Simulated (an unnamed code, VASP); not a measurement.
# Cross-check of Al2O3 (partly crystallised Al2O3) between VASP and the unnamed code

Aim: how closely do two programs agree when they are given the same cell, functional and k mesh? The cell is taken from a series of runs on this material, whose earlier steps may have relaxed, scaled, displaced or heated it; both programs get it as it stands.

Method: plane waves, with VASP 6.6.1 beside it; PBE, in the unnamed code.

### Step 1. The starting structure

The cell holds 155 atoms: 62 Al and 93 O. Its edges and angles: a = 11.340 Å, b = 11.340 Å, c = 11.340 Å, α = 90.0°, β = 90.0°, γ = 90.0°. As first built, before any earlier steps moved the atoms or strained the cell (in the runner's words): 155 atoms (62 Al, 93 O) placed at random at 3.6 g/cm^3, melted at 5000 K for 10 ps at fixed volume with the Morse and Coulomb pair potential with partial charges (Pedone, Malavasi, Menziani, Cormack and Segre, J. Phys. Chem. B 110, 11780 (2006)). Quenched from 5000 K to 300 K at 20 K/ps and fixed volume, held 5 ps, then minimised at fixed cell.

### Step 2. VASP: single point, PBE

A single point takes one fixed geometry, so differences don't come from the geometry; what else differs is listed under the comparison.

Lines of VASP's logs that name or quote its potential files are left out.

Input file INCAR:

```
SYSTEM = Al2O3
PREC = Accurate
ENCUT = 600
EDIFF = 1E-06
NELM = 120
ISMEAR = 0
SIGMA = 0.01
LREAL = Auto
ALGO = Normal
GGA = PE
NBANDS = 480
LORBIT = 11
LWAVE = .FALSE.
LCHARG = .FALSE.
ISIF = 2
LASPH = .TRUE.
GGA_COMPAT = .FALSE.
EFERMI = MIDGAP
```

Input file POSCAR:

```
Al2O3
1.0
   11.3402000000      0.0000000000      0.0000000000
    0.0000000000     11.3402000000      0.0000000000
    0.0000000000      0.0000000000     11.3402000000
Al O
62 93
Direct
    0.1499200000      0.9173300000      0.6417300000
    0.1175800000      0.4540700000      0.6294800000
    0.5247700000      0.1003900000      0.4545300000
    0.0481000000      0.9557400000      0.1907400000
    0.0155100000      0.6846700000      0.7276400000
    0.5076400000      0.7459500000      0.2137000000
    0.5402000000      0.0221100000      0.1646500000
    0.6183900000      0.2239700000      0.6716200000
    0.6582000000      0.0564300000      0.8974800000
    0.3060500000      0.8021400000      0.4154800000
    0.7425500000      0.3190000000      0.8667700000
    0.3936600000      0.2715000000      0.3072900000
    0.7708100000      0.9768900000      0.3812900000
    0.8961000000      0.6995800000      0.2842500000
    0.3932200000      0.6431600000      0.0157200000
    0.2814500000      0.0519900000      0.4025600000
    0.9170500000      0.0182400000      0.7024200000
    0.7511600000      0.1476200000      0.1306900000
    0.0245800000      0.1033200000      0.4416500000
    0.5358800000      0.4767600000      0.1789600000
    0.0191500000      0.8508500000      0.4531900000
    0.6840500000      0.5985400000      0.3339600000
    0.5968000000      0.5424700000      0.5536100000
    0.2544700000      0.5462600000      0.8293500000
    0.2608400000      0.7979500000      0.8137400000
    0.9109400000      0.6080000000      0.9955800000
    0.1515400000      0.1913000000      0.6405900000
    0.3735500000      0.5381700000      0.3506800000
    0.5038100000      0.2799100000      0.0294300000
    0.9256600000      0.8729400000      0.9698000000
[... 119 atom lines left out ...]
    0.1162200000      0.7980100000      0.7498600000
    0.8975200000      0.8932800000      0.8084300000
    0.2491300000      0.9157600000      0.9220600000
    0.0264300000      0.2429700000      0.9760900000
    0.0018200000      0.9506000000      0.5831400000
    0.8604300000      0.1045600000      0.4025200000
```

Input file KPOINTS:

```
Automatic mesh
0
Gamma
1 1 1
0 0 0
```

The projector-augmented-wave data sets are Al and O (PBE family, release 64).

Launch:

```console
export OMP_NUM_THREADS=3
mpirun -np 1 vasp_gam
```

Numbers of over 12 decimals in the logs are rounded to 6 here.

The program printed:

```text
[banner, memory and clock lines left out]
running    1 mpi-ranks, on    1 nodes
[...]
Offloading initialized ...    1 GPUs detected
[...]
LDA part: xc-table for (Slater+PW92), standard interpolation
 POSCAR, INCAR and KPOINTS ok, starting setup
[...]
entering main loop
       N       E                     dE             d eps       ncg     rms          rms(c)
DAV:   1     0.688076856502E+04    0.68808E+04   -0.48166E+05   968   0.174E+03
DAV:   2    -0.698206487682E+03   -0.75790E+04   -0.73214E+04  1184   0.391E+02
DAV:   3    -0.127420981205E+04   -0.57600E+03   -0.57202E+03  1136   0.111E+02
DAV:   4    -0.128416150822E+04   -0.99517E+01   -0.99139E+01  1136   0.161E+01
[...]
DAV:  16    -0.113702112998E+04    0.13840E-04   -0.46599E-05  1160   0.173E-02    0.142E-02
DAV:  17    -0.113702112739E+04    0.25858E-05   -0.23933E-05  1144   0.120E-02    0.616E-03
DAV:  18    -0.113702112784E+04   -0.44784E-06   -0.95846E-06  1040   0.524E-03
   1 F= -.11370211E+04 E0= -.11370211E+04  d E =0.000000E+00
```

Parts of OUTCAR (step 2):

```text
  FREE ENERGIE OF THE ION-ELECTRON SYSTEM (eV)
  ---------------------------------------------------
  free  energy   TOTEN  =     -1137.0211278374 eV

  energy  without entropy=    -1137.0211278374  energy(sigma->0) =    -1137.02112784
```

The run ends at a pressure of 5.23 GPa, with forces up to 1.7 eV/Å.

### Step 3. The unnamed code: single point, PBE

The unnamed code runs on its default PAW (the set named soft_2) files.

The same cell, functional and mesh now go to the unnamed code, which takes its cutoff from its data sets.

Input file input.yaml:

```yaml
crystal:
  lattice:
    - [11.3402, 0.0, 0.0]
    - [0.0, 11.3402, 0.0]
    - [0.0, 0.0, 11.3402]
  atoms:
    - { symbol: Al, position: [0.14992, 0.91733, 0.64173] }
    - { symbol: Al, position: [0.11758, 0.45407, 0.62948] }
    - { symbol: Al, position: [0.52477, 0.10039, 0.45453] }
    - { symbol: Al, position: [0.0481, 0.95574, 0.19074] }
    - { symbol: Al, position: [0.01551, 0.68467, 0.72764] }
    - { symbol: Al, position: [0.50764, 0.74595, 0.2137] }
    - { symbol: Al, position: [0.5402, 0.02211, 0.16465] }
    - { symbol: Al, position: [0.61839, 0.22397, 0.67162] }
    - { symbol: Al, position: [0.6582, 0.05643, 0.89748] }
    - { symbol: Al, position: [0.30605, 0.80214, 0.41548] }
    - { symbol: Al, position: [0.74255, 0.319, 0.86677] }
    - { symbol: Al, position: [0.39366, 0.2715, 0.30729] }
    - { symbol: Al, position: [0.77081, 0.97689, 0.38129] }
    - { symbol: Al, position: [0.8961, 0.69958, 0.28425] }
    - { symbol: Al, position: [0.39322, 0.64316, 0.01572] }
    - { symbol: Al, position: [0.28145, 0.05199, 0.40256] }
    - { symbol: Al, position: [0.91705, 0.01824, 0.70242] }
    - { symbol: Al, position: [0.75116, 0.14762, 0.13069] }
    - { symbol: Al, position: [0.02458, 0.10332, 0.44165] }
    - { symbol: Al, position: [0.53588, 0.47676, 0.17896] }
    - { symbol: Al, position: [0.01915, 0.85085, 0.45319] }
    - { symbol: Al, position: [0.68405, 0.59854, 0.33396] }
    - { symbol: Al, position: [0.5968, 0.54247, 0.55361] }
    - { symbol: Al, position: [0.25447, 0.54626, 0.82935] }
    - { symbol: Al, position: [0.26084, 0.79795, 0.81374] }
    - { symbol: Al, position: [0.91094, 0.608, 0.99558] }
    - { symbol: Al, position: [0.15154, 0.1913, 0.64059] }
    - { symbol: Al, position: [0.37355, 0.53817, 0.35068] }
    - { symbol: Al, position: [0.50381, 0.27991, 0.02943] }
    - { symbol: Al, position: [0.92566, 0.87294, 0.9698] }
[... 119 atom lines left out ...]
    - { symbol: O, position: [0.11622, 0.79801, 0.74986] }
    - { symbol: O, position: [0.89752, 0.89328, 0.80843] }
    - { symbol: O, position: [0.24913, 0.91576, 0.92206] }
    - { symbol: O, position: [0.02643, 0.24297, 0.97609] }
    - { symbol: O, position: [0.00182, 0.9506, 0.58314] }
    - { symbol: O, position: [0.86043, 0.10456, 0.40252] }
kpoints:
  mp_grid: { grid: [1, 1, 1] }
hamiltonian:
  xc: pbe
scf:
  occupations: { method: fixed }
output:
  forces: true
  stress: true
  populations: true
  dos:
    method: { smearing: { sigma: 0.08 } }
    de: 0.1
    projected: { site_lists: { Al: [Al], O: [O] } }
  eigenvalues: true
  write_density: true
  write_potential: true
  volumetric_format: npy
```

Launch:

```console
dft run input.yaml --threads 8 --pin off --max-ram 15872MiB --backend cpu --events-out ev --progress --plain --runs-dir out
```

The program printed:

```text
Engine: dft, aarch64-unknown-linux-gnu
Pseudopotentials: kind: paw
Pseudopotential: Al, paw, valence charge 3, recommended cutoff 420 eV (normal), Al.paw
Pseudopotential: O, paw, valence charge 6, recommended cutoff 420 eV (normal), O.paw
Functional definition: PBE
  parameter kappa = 0.804
  parameter beta = 0.066725
  exchange = pbe_x(kappa = kappa, mu = beta*pi^2/3)
  correlation = pbe_c(beta = beta)
Crystal: 155 atoms, lattice volume = 1458.351 Å³
Basis set: ecut = 420 eV, 28425 PW (Γ), exchange–correlation on 160×160×160 points (8 copies of the dense FFT grid, shifted against one another)
Bands: 527, of which v1, the nominal top of the filled ones, is band 372 counted from 1 (371 counted from 0)
Symmetry: 1 space group operations
Space group: P1 (ITA 1), of the structure as read, at distance tolerance 1.1e-4 Å
k-points: 1
Non-local potential: Al, projectors of the file, l = 0: 2, l = 1: 2, l = 2: 1
Non-local potential: O, projectors of the file, l = 0: 2, l = 1: 2, l = 2: 1
PAW form: soft (Blöchl's): semilocal exchange-correlation on the pseudo side does not see the compensation charge
PAW one-centre angular grid: Al, 110 points (default); XC on 64 Gauss nodes
PAW one-centre angular grid: O, 110 points (default); XC on 64 Gauss nodes
Initial density: superposition of atomic densities (neutral atoms: chi_scale 0, normalization atom), corrected by the library's trained network
Initial wavefunctions: pseudopotential atomic-orbital guess
Functional: x = pbe(κ = 0.804, μ = 0.219515), c = pbe(β = 0.066725)
SCF iter   1: F=—  HF=-86306.281988 eV  |F-HF|=—  |Δ(HF+E_count)|=         —  Δρ=2.57e-3  dr2=2.12e-1  ethr=1.77e-3  ⟨swp⟩=5.0  Hψ=1909  notcnv=0  defer=150
preconditioner: auto → Resta (q_TF=auto, 2.439 Å⁻¹)  ε∞=3.6  [insulator: Δε(μ)=4.076 eV  Ē_g=16.400 eV  n_scr=364 (ndim 8)  ℏωp=26.5 eV  f_vac=0.000  ε∞_Penn≈3.6]
SCF iter   2: F=—  HF=-86306.241881 eV  |F-HF|=—  |Δ(HF+E_count)|=   4.01e-2  Δρ=1.34e-3  dr2=4.83e-2  ethr=2.85e-5  ⟨swp⟩=2.0  Hψ=978  notcnv=0  defer=153
SCF iter   3: F=—  HF=-86306.237229 eV  |F-HF|=—  |Δ(HF+E_count)|=   4.65e-3  Δρ=5.78e-4  dr2=9.63e-3  ethr=6.49e-6  ⟨swp⟩=2.0  Hψ=661  notcnv=0  defer=153
SCF iter   4: F=—  HF=-86306.235503 eV  |F-HF|=—  |Δ(HF+E_count)|=   1.73e-3  Δρ=2.08e-4  dr2=5.25e-4  ethr=1.29e-6  ⟨swp⟩=2.0  Hψ=667  notcnv=0  defer=153
SCF iter   5: F=—  HF=-86306.235495 eV  |F-HF|=—  |Δ(HF+E_count)|=   8.73e-6  Δρ=1.12e-4  dr2=1.34e-4  ethr=7.06e-8  ⟨swp⟩=2.0  Hψ=666  notcnv=0  defer=151
SCF iter   6: F=—  HF=-86306.235462 eV  |F-HF|=—  |Δ(HF+E_count)|=   3.27e-5  Δρ=2.22e-5  dr2=4.99e-6  ethr=1.80e-8  ⟨swp⟩=2.0  Hψ=684  notcnv=0  defer=148
SCF iter   7: F=—  HF=-86306.233595 eV  |F-HF|=—  |Δ(HF+E_count)|=   1.87e-3  Δρ=1.04e-5  dr2=9.77e-7  ethr=6.71e-10  ⟨swp⟩=2.0  Hψ=899  notcnv=0  defer=148
SCF iter   8: F=—  HF=-86306.233595 eV  |F-HF|=—  |Δ(HF+E_count)|=   4.14e-7  Δρ=4.49e-6  dr2=2.12e-7  ethr=1.31e-10  ⟨swp⟩=2.0  Hψ=746  notcnv=0  defer=148
SCF iter   9: F=-86306.233595 eV  HF=-86306.233595 eV  |F-HF|=1.20e-8  |Δ(HF+E_count)|=   2.25e-8  Δρ=1.45e-6  dr2=2.23e-8  ethr=1.34e-11  ⟨swp⟩=25.0  Hψ=4752  notcnv=0
SCF 1 converged in 9 iterations: F = -86306.233595 eV  dr2 = 2.23e-8
  greatest PAW one-centre occupation: 0.866 electrons in one spin orbital (limit 2), on the O atom at site 86 (counted from 0), in its partial waves of l = 0
SCF converged after 9 iterations
Free energy (F): -86306.233595 eV
Harris-Foulkes:  -86306.233595 eV  (|F-HF|=1.20e-8)
Internal energy: -86306.233595 eV  (E = F + TS)
E sigma→0 (E₀):  -86306.233595 eV
Fermi energy:    7.365368 eV
--- Per-component energies (eV) ---
  E_band       = 175.863369
  E_kinetic    = 18253.798617
  E_local      = -33555.700280  (includes V_loc(G=0)·N_el)
  E_nonlocal   = 5051.094790
  E_hartree    = 12401.594249
  E_xc         = -9474.479779
  E_vxc        = -10752.299934  (∫ρ·V_xc dr)
  E_paw        = -43744.743861  (= ΣΔE_a)
  E_vpaw       = -3624.449038  (= ΣTr[D̂ρ^β])
  E_aug_tail   = 0.235114  (compensation charges beyond the density's cutoff)
  E_ewald      = -35238.032445
  E_smearing   = -0.000000  (= −TS)
  E_closure    = 0.000000  (closes the sum)
  Σ components = -86306.233595   (vs F -86306.233595, Δ=0.00e0)
--- Forces (eV/Å), atoms counted from 1 ---
  atom   1  Al    -0.00105196     0.19670887     0.07341348
  atom   2  Al    -0.07274469    -0.00320857    -0.00349057
  atom   3  Al    -0.13071279     0.02940798     0.14727752
  atom   4  Al    -0.18861038     0.24851447    -0.00990394
  atom   5  Al    -0.21968114    -0.41145325    -0.49354729
  atom   6  Al    -0.26582726    -0.24949042    -0.02568609
  atom   7  Al    -0.17925357     0.11984922     0.03347920
  atom   8  Al     0.87736818    -0.05330550     0.00898369
  atom   9  Al     0.26365870     0.35014433    -0.14547673
  atom  10  Al     0.45087194    -0.57174504    -0.02639720
[...]
8.914068       1.263874       0.521113
        1.263875       2.050243       4.364556
        0.521113       4.364549       5.813881
  P = ⅓ Tr σ = 5.5927 GPa (55.927 kbar)
--- Band table (eV) ---
  k-point 0: bands = [... 368 lower, 7.1587, 7.2146, 7.2446, 7.3654, 11.3041, 13.0200, 13.0826, 13.1551, ... 151 higher]
--- Löwdin populations: 155 sites ---
  site symbol       q [e]
     0     Al      1.6933
     1     Al      1.7086
     2     Al      1.7334
     3     Al      1.6424
     4     Al      1.6339
     5     Al      1.6676
     6     Al      1.6852
     7     Al      1.6368
     8     Al      1.6291
     9     Al      1.6789
    10     Al      1.6476
    11     Al      1.6985
    12     Al      1.6131
    13     Al      1.6730
    14     Al      1.7081
    15     Al      1.6253
    16     Al      1.6668
    17     Al      1.7069
    18     Al      1.6979
    19     Al      1.7001
    20     Al      1.7164
    21     Al      1.7159
    22     Al      1.6587
    23     Al      1.7101
[...]
147      O      6.8069
   148      O      6.7948
   149      O      6.8405
   150      O      6.8160
   151      O      6.8338
   152      O      6.8302
   153      O      6.8063
   154      O      6.8059
  spilling = 0.008149 (of n_electrons = 744.000000)
```

The job ended after 18 s (8 threads of Arm Neoverse V2, shared host; peak memory 2.2 GiB).

The column dr2 measures how far the density is from self-consistency, as an energy; F and HF (Harris–Foulkes) agree once it is small.

### Step 4. Side by side

Known differences besides the potentials themselves: fixed occupations in the unnamed code, narrow Gaussian smearing in VASP; the cutoff is 420 eV in the unnamed code and 600 eV in VASP (PREC = Accurate, projectors in real space). Total energies have different zeros and are not compared.

Compared:

| quantity | unnamed code | VASP | difference |
| --- | --- | --- | --- |
| pressure (GPa) | 5.59 | 5.23 | +0.36 |
| gap on the k mesh (eV) | 3.939 | 3.929 | +0.010 |

Forces on 7 of the 155 atoms, those with the largest forces and the largest differences (eV/Å; atoms numbered as in POSCAR):

| atom | unnamed code x, y, z | VASP x, y, z |
| --- | --- | --- |
| O68 | -0.330, 0.391, 1.208 | -0.329, 0.391, 1.225 |
| O73 | -1.028, -0.377, 1.192 | -1.050, -0.377, 1.219 |
| O74 | 0.753, -0.622, 0.929 | 0.765, -0.633, 0.953 |
| O90 | 0.119, -0.705, 1.123 | 0.121, -0.720, 1.153 |
| O126 | -0.861, -0.051, -1.024 | -0.865, -0.060, -1.037 |
| O134 | 0.341, 0.883, 0.938 | 0.352, 0.903, 0.946 |
| O135 | -0.614, 0.161, -1.371 | -0.621, 0.160, -1.404 |

The forces differ by 9.5 meV/Å r.m.s., which is 2.3 % of the r.m.s. force of 0.410 eV/Å (both taken over all components). A gap on the mesh is an upper bound, since the band edges may lie between its points.

### Step 5. Summary of results

```yaml
r_m_s_force_difference_single_point_pbe: 2.3 % of the r.m.s. force
```

**Reading.** The r.m.s. force difference is 2.3 % of the r.m.s. force (single point, PBE), within the 3 % picked in this series as the mark of a large difference. Such differences can come from data sets, numerical settings and the points named under the comparisons, not from the functional's error against experiment.

[Lines on the potential files, build, host, timing and source positions are cut from VASP's logs without a mark.]

[Logs are printed without paths, hosts, clocks, repeated set-up lines and the standing remarks that a program may print on its own settings, such as how far it seeks lower states.]

[Hosts, paths, dates, database ids (printed as entryN), source tags and the programs' standing remarks are cut or masked in the printed files.]

[VASP runs that did not converge can be left out without a line of their own.]
